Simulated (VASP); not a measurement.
# HgPd (P4/mmm) in VASP: electric field gradients with r2SCAN

Aim: the electric field gradients of HgPd with r2SCAN.

Everything below comes from runs of VASP 6.6.1. Logs are shortened: lines on timing, memory, paths and dates and some standing lists are left out, and cuts for length are marked.

### 1 The cell of the first run

Symmetry: P4/mmm, No. 123, tetragonal system. Conventional cell: a = 3.026 Å, b = 3.026 Å, c = 3.702 Å, α = 90.00°, β = 90.00°, γ = 90.00°. Within 3.8 Å of Hg (site symmetry 4/mmm) lie 8 Pd at 2.83 Å and 6 Hg at 3.03 to 3.70 Å. Pd (site symmetry 4/mmm) has 8 Hg at 2.83 Å and 6 Pd at 3.03 to 3.70 Å within 3.8 Å.

### 2 Electric field gradients, r2SCAN

File POSCAR:

```
HgPd
1.0
    3.0260000000      0.0000000000      0.0000000000
    0.0000000000      3.0260000000      0.0000000000
    0.0000000000      0.0000000000      3.7020000000
Hg Pd
1 1
Direct
    0.0000000000      0.0000000000      0.0000000000
    0.5000000000      0.5000000000      0.5000000000
```

File INCAR.step1:

```
SYSTEM = HgPd
ALGO = Normal ; EDIFF = 1E-5
ENCUT = 510 ; GGA = PE
GGA_COMPAT = .False. ; ISMEAR = -1
LASPH = .True. ; LCHARG = .False.
LREAL = .False. ; LWAVE = .True.
NBANDS = 26 ; NELM = 120
PREC = Accurate ; SIGMA = 0.05
```

File INCAR.step2:

```
SYSTEM = HgPd
ALGO = Normal ; EDIFF = 1E-8
ENCUT = 510 ; GGA_COMPAT = .False.
ISIF = 2 ; ISMEAR = -1
ISTART = 1 ; LASPH = .True.
LCHARG = .False. ; LEFG = .True.
LMIXTAU = .True. ; LREAL = .False.
LWAVE = .False. ; METAGGA = R2SCAN
NBANDS = 26 ; NELM = 120
PREC = Accurate ; SIGMA = 0.05
```

File KPOINTS:

```
k-points
0
Gamma
  10 10 8
  0 0 0
```

Potentials or basis: VASP PAW PBE potentials, release 64 (Hg_sv_GW, Pd_sv_GW).

Started as:

```
cat potpaw_PBE.64/Hg_sv_GW/POTCAR potpaw_PBE.64/Pd_sv_GW/POTCAR > POTCAR
cp INCAR.step1 INCAR
mpirun -np 1 vasp_std > vasp.out
cp INCAR.step2 INCAR
mpirun -np 1 vasp_std > vasp.out
```

OUTCAR:

```text
SYSTEM = HgPd
   EDIFF = 1E-8
   ENCUT = 510
   ISIF = 2
   ISMEAR = -1
   ISTART = 1
   LASPH = .True.
   LREAL = .False.
   METAGGA = R2SCAN
   NELM = 120
   PREC = Accurate

 ion  position               nearest neighbor table
   1  0.000  0.000  0.000-   2 2.83   2 2.83   2 2.83   2 2.83   2 2.83   2 2.83   2 2.83   2 2.83

   2  0.500  0.500  0.500-   1 2.83   1 2.83   1 2.83   1 2.83   1 2.83   1 2.83   1 2.83   1 2.83

  LATTYP: Found a simple tetragonal cell.
 ALAT       =     3.0260000000
 C/A-ratio  =     1.2233972241

  Lattice vectors:

 A1 = (   3.0260000000,   0.0000000000,   0.0000000000)
 A2 = (   0.0000000000,   3.0260000000,   0.0000000000)
 A3 = (   0.0000000000,   0.0000000000,   3.7020000000)

Analysis of symmetry for initial positions (statically):
=====================================================================
 Subroutine PRICEL returns:
 Original cell was already a primitive cell.

 Routine SETGRP: Setting up the symmetry group for a
 simple tetragonal supercell.

 Subroutine GETGRP returns: Found 16 space group operations
 (whereof 16 operations were pure point group operations)
 out of a pool of 16 trial point group operations.

The static configuration has the point symmetry D_4h.

Analysis of symmetry for dynamics (positions and initial velocities):
=====================================================================
 Subroutine PRICEL returns:
 Original cell was already a primitive cell.

 Routine SETGRP: Setting up the symmetry group for a
 simple tetragonal supercell.

 Subroutine GETGRP returns: Found 16 space group operations
 (whereof 16 operations were pure point group operations)
 out of a pool of 16 trial point group operations.

The dynamic configuration has the point symmetry D_4h.

 Subroutine INISYM returns: Found 16 space group operations
 (whereof 16 operations are pure point group operations),
 and found     1 'primitive' translations

----------------------------------------------------------------------------------------

                                     Primitive cell

  volume of cell :      33.8980

  direct lattice vectors                    reciprocal lattice vectors
     3.026000000  0.000000000  0.000000000     0.330469266  0.000000000  0.000000000
     0.000000000  3.026000000  0.000000000     0.000000000  0.330469266  0.000000000
     0.000000000  0.000000000  3.702000000     0.000000000  0.000000000  0.270124257

  length of vectors
     3.026000000  3.026000000  3.702000000     0.330469266  0.330469266  0.270124257

  position of ions in fractional coordinates (direct lattice)
     0.000000000  0.000000000  0.000000000
     0.500000000  0.500000000  0.500000000

  ion indices of the primitive-cell ions
   primitive index   ion index
                 1           1
                 2           2

----------------------------------------------------------------------------------------

 KPOINTS: k-points

Automatic generation of k-mesh.
 Grid dimensions read from file:
 generate k-points for:   10   10    8

 Generating k-lattice:

  Cartesian coordinates                     Fractional coordinates (reciprocal lattice)
     0.033046927  0.000000000  0.000000000     0.100000000  0.000000000  0.000000000
     0.000000000  0.033046927  0.000000000     0.000000000  0.100000000  0.000000000
     0.000000000  0.000000000  0.033765532     0.000000000  0.000000000  0.125000000

  Length of vectors
     0.033046927  0.033046927  0.033765532

  Shift w.r.t. Gamma in fractional coordinates (k-lattice)
     0.000000000  0.000000000  0.000000000

 Subroutine IBZKPT returns following result:
 ===========================================

 Found    105 irreducible k-points:

 Following reciprocal coordinates:
            Coordinates               Weight
  0.000000  0.000000  0.000000      1.000000
  0.100000  0.000000  0.000000      4.000000
  0.200000  0.000000  0.000000      4.000000
  0.300000  0.000000  0.000000      4.000000
  0.400000  0.000000  0.000000      4.000000
  0.500000  0.000000  0.000000      2.000000
[... 16 lines left out ...]
  0.100000  0.000000  0.125000      8.000000
  0.200000  0.000000  0.125000      8.000000
 [... further k-points ...]
   k-points           NKPTS =    105   k-points in BZ     NKDIM =    105   number of bands    NBANDS=     26
   number of dos      NEDOS =    301   number of ions     NIONS =      2
   total plane-waves  NPLWV =  16128
   dimension x,y,z NGX =    24 NGY =   24 NGZ =   28
   dimension x,y,z NGXF=    48 NGYF=   48 NGZF=   56
   ions per type =               1   1
   NGX,Y,Z   is equivalent  to a cutoff of  13.19, 13.19, 12.57 a.u.
   NGXF,Y,Z  is equivalent  to a cutoff of  26.37, 26.37, 25.15 a.u.
 SYSTEM =  HgPd
   PREC   = accura    normal or accurate (medium, high low for compatibility)
   ISTART =      1    job   : 0-new  1-cont  2-samecut
   ICHARG =      0    charge: 1-file 2-atom 10-const
   ISPIN  =      1    spin polarized calculation?
   LNONCOLLINEAR =      F non collinear calculations
   LSORBIT =      F    spin-orbit coupling
   LASPH  =      T    aspherical Exc in radial PAW
   ENCUT  =  510.0 eV  37.48 Ry    6.12 a.u.   5.57  5.57  6.82*2*pi/ulx,y,z
   NELM   =    120;   NELMIN=  2; NELMDL=  0     # of ELM steps
   EDIFF  = 0.1E-07   stopping-criterion for ELM
   LREAL  =      F    real-space projection
   EDIFFG = 0.1E-06   stopping-criterion for IOM
   NSW    =      0    number of steps for IOM
   IBRION =     -1    ionic relax: 0-MD 1-quasi-New 2-CG
   NFREE  =      0    steps in history (QN), initial steepest desc. (CG)
   ISIF   =      2    stress and relaxation
   ISYM   =      2    0-nonsym 1-usesym 2-fastsym
   POTIM  = 0.5000    time-step for ionic-motion
   TEBEG  =    0.0;   TEEND  =   0.0 temperature during run
   PSTRESS=    0.0 pullay stress
   NELECT =      38.0000    total number of electrons
   NUPDOWN=      -1.0000    fix difference up-down
   EMIN   =  10.00;   EMAX   =-10.00  energy-range for DOS
   EFERMI =   0.00;   METHOD = LEGACY
   ISMEAR =    -1;   SIGMA  =   0.05  broadening in eV -4-tet -1-fermi 0-gaus
   EFERMI_NEDOS =   21; number of points for ismear=-14 and -15
   IALGO  =     38    algorithm
   IMIX   =      4    mixing-type and parameters
     AMIX     =   0.40;   BMIX     =  1.00
     AMIX_MAG =   1.60;   BMIX_MAG =  1.00
  volume/ion in A,a.u.               =      16.95       114.38
  Fermi-wavevector in a.u.,A,eV,Ry     =   1.700636  3.213735 39.350247  2.892162
  Thomas-Fermi vector in A             =   2.780735
   LORBIT       =      0    0 simple, 1 ext, 2 COOP (PROOUT), +10 PAW based schemes
   METAGGA = R2SCAN    functional components
   LHFCALC =     F    Hartree Fock is set to
   AEXX    =    0.0000 exact exchange contribution
   IVDW    =     0    specifies the selected vdW correction
   LEPSILON=     F    determine dielectric tensor
   LRPA    =     F    only Hartree local field effects (RPA)
 non-spin polarized calculation
  energy-cutoff  :      510.00
  volume of cell :       33.90
 maximum number of plane-waves:       910
 NGX is ok and might be reduce to    24
   NGX = 11   NGY = 11   NGZ = 13

 number of electron      37.9999995 magnetization

 Free energy of the ion-electron system (eV)
  ---------------------------------------------------
  ext. energy  EPLUGINS =         0.00000000
  ---------------------------------------------------
  free energy    TOTEN  =       -71.18316495 eV

  energy without entropy =      -71.17911535  energy(sigma->0) =      -71.18114015

 E-fermi :   8.6361     XC(G=0): -13.9080

 val. band max:        8.6359394177   @ k =   0.5000   0.5000   0.0000
 cond. band min:       8.6463996764   @ k =   0.3000   0.2000   0.5000
 fundamental gap:      0.0104602587
 Fermi energy:         8.6360877775

 k-point     1 :       0.0000    0.0000    0.0000
  band No.  band energies     occupation
      1    -109.2720      2.00000
      2     -78.0340      2.00000
      3     -57.0037      2.00000
      4     -57.0037      2.00000
      5     -56.9968      2.00000
      6     -43.0035      2.00000
[... 18 lines left out ...]
     25      24.2099      0.00000
     26      25.5718      0.00000
[... 644 lines left out ...]
      4     -57.0022      2.00000
      5     -56.9955      2.00000
      6     -43.0022      2.00000
[... 18 lines left out ...]
     25      24.5348      0.00000
     26      25.1611      0.00000

 [... further k-points ...]

------------------------ aborting loop because EDIFF is reached ----------------------------------------

  FORCE on cell =-STRESS in cart. coord.  units (eV):
  Direction    XX          YY          ZZ          XY          YZ          ZX
  --------------------------------------------------------------------------------------
  -------------------------------------------------------------------------------------
  Total        0.3875621      0.3875621      0.4065954      0.0000000     -0.0000000      0.0000000
  in kB       18.3179835     18.3179835     19.2175846      0.0000000     -0.0000000      0.0000000
  external PRESSURE =      18.6178505 kB  Pullay stress =       0.0000000 kB

 VOLUME and BASIS-vectors are now :
 -----------------------------------------------------------------------------
  energy-cutoff  :      510.00
  volume of cell :       33.90
      direct lattice vectors                 reciprocal lattice vectors
     3.026000000  0.000000000  0.000000000     0.330469266  0.000000000  0.000000000
     0.000000000  3.026000000  0.000000000     0.000000000  0.330469266  0.000000000
     0.000000000  0.000000000  3.702000000     0.000000000  0.000000000  0.270124257

 POSITION                                       TOTAL-FORCE (eV/Angst)
 -----------------------------------------------------------------------------------
      0.00000      0.00000      0.00000         0.000000      0.000000      0.000000
      1.51300      1.51300      1.85100         0.000000      0.000000      0.000000
 -----------------------------------------------------------------------------------
    total drift:                                0.000000      0.000000     -0.000000

  FREE ENERGIE OF THE ION-ELECTRON SYSTEM (eV)
  ---------------------------------------------------
  free  energy   TOTEN  =       -71.1831649525 eV

  energy  without entropy=      -71.1791153461  energy(sigma->0) =      -71.18114015

 Electric field gradients (V/A^2)
---------------------------------------------------------------------
 ion       V_xx      V_yy      V_zz      V_xy      V_xz      V_yz
---------------------------------------------------------------------
   1      47.237    47.237   -94.473    -0.000     0.000     0.000
   2     -13.581   -13.581    27.163    -0.000     0.000     0.000
---------------------------------------------------------------------

 Electric field gradients after diagonalization (V/A^2)
 (convention: |V_zz| > |V_xx| > |V_yy|)
----------------------------------------------------------------------
 ion       V_xx      V_yy      V_zz     asymmetry (V_yy - V_xx)/ V_zz
----------------------------------------------------------------------
   1      47.237    47.237   -94.473       0.000
   2     -13.581   -13.581    27.163       0.000
----------------------------------------------------------------------

           NMR quadrupolar parameters

 Cq : quadrupolar parameter    Cq=e*Q*V_zz/h
 eta: asymmetry parameters     (V_yy - V_xx)/ V_zz
 Q  : nuclear electric quadrupole moment in mb (millibarn)
----------------------------------------------------------------------
 ion       Cq(MHz)       eta       Q (mb)
----------------------------------------------------------------------
   1      -0.228       0.000       1.000
   2       0.066       0.000       1.000
----------------------------------------------------------------------
```

Run time: 4.6 min. Hardware: 1 thread of Intel Xeon Platinum 8259CL at 2.50GHz (Skylake/Cascade Lake), shared host; peak memory 0.26 GiB.

Results:

```yaml
Free_energy: -71.1832 eV
Pressure: 1.9 GPa
Band_gap_on_the_k_mesh: zero (bands 19 and 20 overlap by 4.24 eV)
Largest_electric_field_gradient_by_atom: Hg -94.5; Pd +27.2 V/Å²
```

Electric field gradients, principal values (V/Å²):
```tsv
atom	least	middle	greatest (by size)
1 Hg	47.237	47.237	-94.473
2 Pd	-13.581	-13.581	27.163
```

Caveat: without QUAD_EFG the Cq values of the log hold for a quadrupole moment of 1 mb, not for the nuclei; the PAW data sets were made with another functional, which shifts forces and pressure a little; spin-orbit coupling is left out, which moves the levels of the heavy elements.
